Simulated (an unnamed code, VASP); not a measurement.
# Cross-check of SnO2 between VASP and the unnamed code, part 2 of 2

One calculation is typed for both programs; each brings its own data sets. How far apart do they land? The cell is taken from a series of runs on this material, whose earlier steps may have relaxed, scaled, displaced or heated it; both programs get it as it stands.

VASP 6.6.1 and the unnamed code.

So far: Set-up; VASP: G0W0 gap, PBE0.

## 3. The unnamed code: G0W0 gap, PBE0

Level of this step: the unnamed code beside VASP: G0W0 on Kohn-Sham DFT, plane waves, PBE0 (unnamed code).

The unnamed code runs on its PAW soft_1 files.

The same cell, functional and mesh now go to the unnamed code, which takes its cutoff from its data sets.

Input file input.yaml:

```yaml
crystal:
  lattice:
    - [4.788004, 0.0, 0.0]
    - [0.0, 4.866582, 0.0]
    - [0.0, 0.0, 3.240898]
  atoms:
    - { symbol: Sn, position: [0.5, 0.5, 0.5] }
    - { symbol: Sn, position: [0.0, 0.0, 0.0] }
    - { symbol: O, position: [0.291855, 0.321042, 0.0] }
    - { symbol: O, position: [0.791855, 0.178958, 0.5] }
    - { symbol: O, position: [0.208145, 0.821042, 0.5] }
    - { symbol: O, position: [0.708145, 0.678958, 0.0] }
kpoints:
  mp_grid: { grid: [4, 4, 4] }
hamiltonian:
  xc: pbe0
  pseudopotentials: { kind: paw, paw: { folder: soft_1 } }
scf:
  occupations: { method: fixed }
gw:
  n_empty_bands: 171
  ecut_chi: 100
  qp_bands: [v2, c2]
  qp_kpoints: band_edges
  screening: { model: contour_deformation }
```

Started as:

```
dft run input.yaml --threads 2 --pin off --max-ram 92160MiB --backend cuda --events-out ev --progress --plain --runs-dir out --devices 1 --max-vram 13GiB
```

Numbers of over 12 decimals in the logs are rounded to 6 here.

The log of the run:

```text
GPUs: using 1 of 1 available (devices: 1).
Engine: dft, x86_64-unknown-linux-gnu
Pseudopotentials: kind: paw
Pseudopotential: Sn, paw, valence charge 14, recommended cutoff 420 eV (normal), soft_1/Sn.paw
Pseudopotential: O, paw, valence charge 6, recommended cutoff 420 eV (normal), soft_1/O.paw
Functional definition: PBE0
  parameter a = 0.25
  parameter kappa = 0.804
  parameter beta = 0.066725
  exchange = (1 - a)*pbe_x(kappa = kappa, mu = beta*pi^2/3) + a*exact_x
  correlation = pbe_c(beta = beta)
davidson cushion auto → on  (no smearing: the cushion is to keep the highest requested band from converging to the state above it; pin scf.eigensolver.cushion to override)
device memory: the entry about to start is reckoned to put 1.0 GiB on a device that reports 54.9 GiB free (of which the cap on the GPU budget leaves the run 13.0 GiB)
GPU FFT provider: cuFFT
GPU libraries: cuBLAS 13.8.2, cuFFT 12.4.0, cuSOLVER 12.3.4
Crystal: 6 atoms, lattice volume = 75.517 Å³
Basis set: ecut = 420 eV, 1479 PW (Γ)
Bands: 32, of which v1, the nominal top of the filled ones, is band 26 counted from 1 (25 counted from 0)
Symmetry: 8 space group operations
Space group: Pnnm (ITA 58), of the structure as read, at distance tolerance 4.2e-5 Å
k-points: 27 of 64
Non-local potential: Sn, projectors of the file, l = 0: 2, l = 1: 2, l = 2: 2, l = 3: 1
Non-local potential: O, projectors of the file, l = 0: 2, l = 1: 2, l = 2: 1
PAW form: soft (Blöchl's): semilocal exchange-correlation on the pseudo side does not see the compensation charge
PAW frozen core: Sn, regenerated for the run's functional, and the local potential with it (the file was generated under x = pbe(κ = 0.804, μ = 0.219515), c = pbe(β = 0.066725))
PAW frozen core: O, regenerated for the run's functional, and the local potential with it (the file was generated under x = pbe(κ = 0.804, μ = 0.219515), c = pbe(β = 0.066725))
PAW one-centre angular grid: Sn, 590 points (default); XC on 64 Gauss nodes
PAW one-centre angular grid: O, 110 points (default); XC on 64 Gauss nodes
Initial density: superposition of atomic densities (chi_scale 0.1, normalization cell, long waves kept (reshape's long-wave potential 0.00 eV rms))
Initial wavefunctions: pseudopotential atomic-orbital guess
GPU buffer pool allocated for 31104 grid points (all kernels)
GPU transforms: local potential and band sums: pruned to the plane-wave sphere, on 36×36×24
Functional: x = pbe(κ = 0.804, μ = 0.219515), c = pbe(β = 0.066725), warm-up for x = 0.75 pbe(κ = 0.804, μ = 0.219515) + 0.25 exact, c = pbe(β = 0.066725)
SCF iter   1: F=—  HF=-14318.764324 eV  |F-HF|=—  |Δ(HF+E_count)|=         —  Δρ=7.51e-2  dr2=3.26e0  ethr=1.00e-1  ⟨swp⟩=4.0  Hψ=2656  notcnv=0
preconditioner: auto → none  [insulator: Δε(μ)=1.201 eV  Ē_g=19.655 eV  n_scr=18 (ndim 8)  ℏωp=30.8 eV  f_vac=0.000]
SCF iter   2: F=—  HF=-14318.198864 eV  |F-HF|=—  |Δ(HF+E_count)|=   5.65e-1  Δρ=4.07e-2  dr2=5.36e-1  ethr=6.26e-3  ⟨swp⟩=3.4  Hψ=2321  notcnv=0  defer=3
SCF iter   3: F=—  HF=-14318.137476 eV  |F-HF|=—  |Δ(HF+E_count)|=   6.14e-2  Δρ=1.41e-2  dr2=1.16e-1  ethr=1.03e-3  ⟨swp⟩=3.1  Hψ=2310  notcnv=0
iter 4 solved again at ethr=1.86e-5 eV; its pass at ethr=2.23e-4 eV (dr2=9.68e-3 eV) is discarded
SCF iter   4: F=—  HF=-14318.139741 eV  |F-HF|=—  |Δ(HF+E_count)|=   2.26e-3  Δρ=4.63e-3  dr2=8.95e-3  ethr=1.86e-5  ⟨swp⟩=3.5  Hψ=3985  notcnv=0  defer=3
SCF iter   5: F=—  HF=-14318.141459 eV  |F-HF|=—  |Δ(HF+E_count)|=   1.72e-3  Δρ=7.11e-4  dr2=1.70e-4  ethr=1.72e-5  ⟨swp⟩=2.7  Hψ=1947  notcnv=0  defer=1
SCF iter   6: F=-14318.141631 eV  HF=-14318.141634 eV  |F-HF|=2.98e-6  |Δ(HF+E_count)|=   1.76e-4  Δρ=1.30e-4  dr2=5.74e-6  ethr=3.27e-7  ⟨swp⟩=4.2  Hψ=2861  notcnv=0  defer=2
SCF 1 stopped early in 6 iterations: F = -14318.141631 eV  dr2 = 5.74e-6
  greatest PAW one-centre occupation: 0.996 electrons in one spin orbital (limit 2), on the Sn atom at site 1 (counted from 0), in its partial waves of l = 2
device memory: the entry about to start is reckoned to put 1.5 GiB (of the 1.6 GiB reckoned in all, the device holds 0.1 GiB already) on a device that reports 52.5 GiB free (of which the cap on the GPU budget leaves the run 12.9 GiB)
GPU FFT provider: cuFFT
GPU libraries: cuBLAS 13.8.2, cuFFT 12.4.0, cuSOLVER 12.3.4
Initial density: handed on by an earlier stage of this run
Initial wavefunctions: those handed on with the density
GPU buffer pool allocated for 31104 grid points (all kernels)
GPU transforms: local potential and band sums: pruned to the plane-wave sphere, on 36×36×24
Functional: x = 0.75 pbe(κ = 0.804, μ = 0.219515) + 0.25 exact, c = pbe(β = 0.066725)
[...]
Free energy (F): -14324.450245 eV
Frozen-core exchange: fock
Harris-Foulkes:  -14324.450245 eV  (|F-HF|=3.58e-10)
Internal energy: -14324.450245 eV  (E = F + TS)
E sigma→0 (E₀):  -14324.450245 eV
Fermi energy:    6.974571 eV
--- Per-component energies (eV) ---
  E_band       = -278.911951
  E_kinetic    = 1015.779288
  E_local      = -3253.151425  (includes V_loc(G=0)·N_el)
  E_nonlocal   = 490.745528
  E_hartree    = 1475.943436
  E_xc         = -412.154599
  E_vxc        = -403.393460  (∫ρ·V_xc dr)
  E_exx        = -173.094066  (= α·E_x^exact, valence–valence)
  E_paw        = -9356.502562  (= ΣΔE_a)
  E_vpaw       = -734.593957  (= ΣTr[D̂ρ^β])
  E_aug_tail   = 0.003817  (compensation charges beyond the density's cutoff)
  E_ewald      = -4112.463075
  E_core_change = 0.443414  (= ΣΔE_core)
  E_smearing   = -0.000000  (= −TS)
  E_closure    = 0.000000  (closes the sum)
  Σ components = -14324.450245   (vs F -14324.450245, Δ=1.82e-12)
--- Band table (eV; the first three rows and the last of 27) ---
  k-point 0: bands = [... 22 lower, 6.0464, 6.4043, 6.4218, 6.9746, 10.1115, 15.4832, 15.6399]
  k-point 1: bands = [... 22 lower, 4.6739, 6.2571, 6.3508, 6.5257, 12.8311, 16.3083, 17.8188]
  k-point 2: bands = [... 22 lower, 5.3997, 5.3997, 5.8197, 5.8197, 15.4668, 15.4668, 19.2053]
  k-point 26: bands = [... 22 lower, 6.1208, 6.1208, 6.2169, 6.2169, 14.0701, 14.0701, 18.3491]
  guard bands above this table: 3 of the run's 32 bands. The solve was not asked for them (output.publish_guard_bands: true or output.eigenvalues: true publishes all)
--- G₀W₀: contour deformation, 6 samples at zero and on the imaginary axis and 2 off it, 64 q-points, 171 empty bands' worth ---
  eigenvalues of the whole cell's RPA ε∞ on this k-mesh (on a slab, of 1 + 4πα/V) = 3.3477, 3.3753, 3.7247; static W/v taken at q = 0 is 0.282682
  bands read: the sum over 197 bands ends inside a degenerate multiplet in 18 slots, whose members it reads at an even weight; the widest, k=2: bands 197 to 198 (counted from 1) at 1/2 each
  gw.qp_kpoints: band_edges: 16 of 27 stored k-points solved, in 1 pass; an edge of the gap read off the rows below is read off those points alone
    valence top: of the k-points left out ik 19 came nearest to being solved in a further pass, in band 26 (counted from 1, as in the quasiparticle table): it holds the edge there only if its correction is more favourable than any solved in that band by at least 0.612 eV; those differ by 0.141 eV
    conduction bottom: of the k-points left out ik 21 came nearest to being solved in a further pass, in band 27 (counted from 1, as in the quasiparticle table): it holds the edge there only if its correction is more favourable than any solved in that band by at least 3.596 eV; those differ by 0.404 eV
    ik  band        ε_KS         Σx   Σc(E_QP)       V_xc       Z   E_QP_lin       E_QP  E_QP is
     0    25      6.4218   -26.3774     4.3993   -22.4192  0.7938     6.8611     6.8628  root
     0    26      6.9746   -26.9963     4.7032   -22.7402  0.7925     7.4197     7.4216  root
     0    27     10.1115   -13.7046    -3.1634   -17.2908  0.8565    10.5351    10.5343  root
     0    28     15.4832   -11.5676    -4.0990   -16.2121  0.8393    16.0311    16.0287  root
     1    25      6.3508   -26.5242     4.4540   -22.4903  0.7934     6.7693     6.7709  root
     1    26      6.5257   -26.4843     4.7589   -22.1100  0.7902     6.9089     6.9103  root
     1    27     12.8311   -15.0093    -3.2423   -18.9284  0.8388    13.5104    13.5079  root
     1    28     16.3083   -13.4567    -4.2449   -18.4836  0.8226    17.0957    17.0903  root
     2    25      5.8197   -26.2063     4.7900   -21.7419  0.7870     6.1441     6.1452  root
     2    26      5.8197   -26.2063     4.7900   -21.7419  0.7870     6.1441     6.1452  root
     2    27     15.4668   -14.2312    -4.0136   -19.0534  0.8269    16.2807    16.2754  root
     2    28     15.4668   -14.2312    -4.0136   -19.0534  0.8269    16.2807    16.2754  root
     3    25      6.4368   -26.4651     4.4146   -22.4898  0.7938     6.8743     6.8761  root
     3    26      6.6374   -26.5419     4.6861   -22.2586  0.7915     7.0386     7.0402  root
     3    27     11.4676   -14.6320    -3.0044   -18.1805  0.8464    12.0132    12.0117  root
     3    28     14.9922   -12.4379    -3.8994   -16.9207  0.8367    15.5782    15.5756  root
     4    25      6.2830   -26.4597     4.4578   -22.4103  0.7933     6.6897     6.6913  root
     4    26      6.5623   -26.6942     4.4576   -22.6609  0.7946     6.9849     6.9865  root
     4    27     13.3636   -14.6344    -3.4232   -18.7367  0.8378    14.0457    14.0428  root
     4    28     15.9961   -13.9143    -4.1543   -18.8581  0.8222    16.7915    16.7857  root
     6    25      6.4464   -26.5506     4.4734   -22.5005  0.7935     6.8680     6.8697  root
     6    26      6.4464   -26.5506     4.4734   -22.5005  0.7935     6.8680     6.8697  root
     6    27     13.5761   -14.1503    -3.4609   -18.2459  0.8369    14.2136    14.2107  root
     6    28     13.5761   -14.1503    -3.4609   -18.2459  0.8369    14.2136    14.2107  root
[...]
22    25      6.3898   -26.5474     4.6107   -22.3347  0.7916     6.7863     6.7879  root
    22    26      6.3898   -26.5474     4.6107   -22.3347  0.7916     6.7863     6.7879  root
    22    27     14.5023   -13.9801    -3.7855   -18.4722  0.8346    15.2125    15.2089  root
    22    28     14.5023   -13.9801    -3.7855   -18.4722  0.8346    15.2125    15.2089  root
    26    25      6.2169   -26.5391     4.8284   -22.0808  0.7880     6.5855     6.5869  root
    26    26      6.2169   -26.5391     4.8284   -22.0808  0.7880     6.5855     6.5869  root
    26    27     14.0701   -12.7355    -3.7905   -17.1372  0.8456    14.6837    14.6814  root
    26    28     14.0701   -12.7355    -3.7905   -17.1372  0.8456    14.6837    14.6814  root
```

It took 68 s on 1 × NVIDIA H100 80GB HBM3 (shared by up to 6 runs) with 2 threads of AMD EPYC 7R13 (Zen 3), shared host; peak memory 1.7 GiB.

## 4. Comparison

Known differences besides the potentials themselves: exact exchange at q = 0 is treated differently, which shows on coarse meshes; VASP keeps PBE cores, the unnamed code makes them for the functional; fixed occupations in the unnamed code, narrow Gaussian smearing in VASP; the cutoff is 420 eV in the unnamed code and 440 eV in VASP; the unnamed code integrates over frequency by contour deformation, VASP on a grid of NOMEGA points; the unnamed code's G0W0 levels solve the quasiparticle equation, VASP's are linearised. Total energies have different zeros and are not compared.

The two programs side by side:

| quantity | unnamed code | VASP | difference |
| --- | --- | --- | --- |
| G0W0 gap on the mesh (eV) | 3.11 | 3.09 | +0.02 |
| Kohn-Sham gap under it (eV) | 3.14 | 3.14 | 0.00 |

## 5. Summary of results

```yaml
difference_in_g0w0_gap_on_the_mesh_g0w0_gap_pbe0: 0.019 eV
```

In words: The difference in G0W0 gap on the mesh is 0.019 eV (G0W0 gap, PBE0). How closely two codes agree says nothing of how well the functional describes the real material.

[Lines on the potential files, build, host, timing and source positions are cut from VASP's logs without a mark.]

[Logs are printed without paths, hosts, clocks, repeated set-up lines and the standing remarks that a program may print on its own settings, such as how far it seeks lower states.]

[Hosts, paths, dates, database ids (printed as entryN), source tags and the programs' standing remarks are cut or masked in the printed files.]

[VASP runs that did not converge can be left out without a line of their own.]
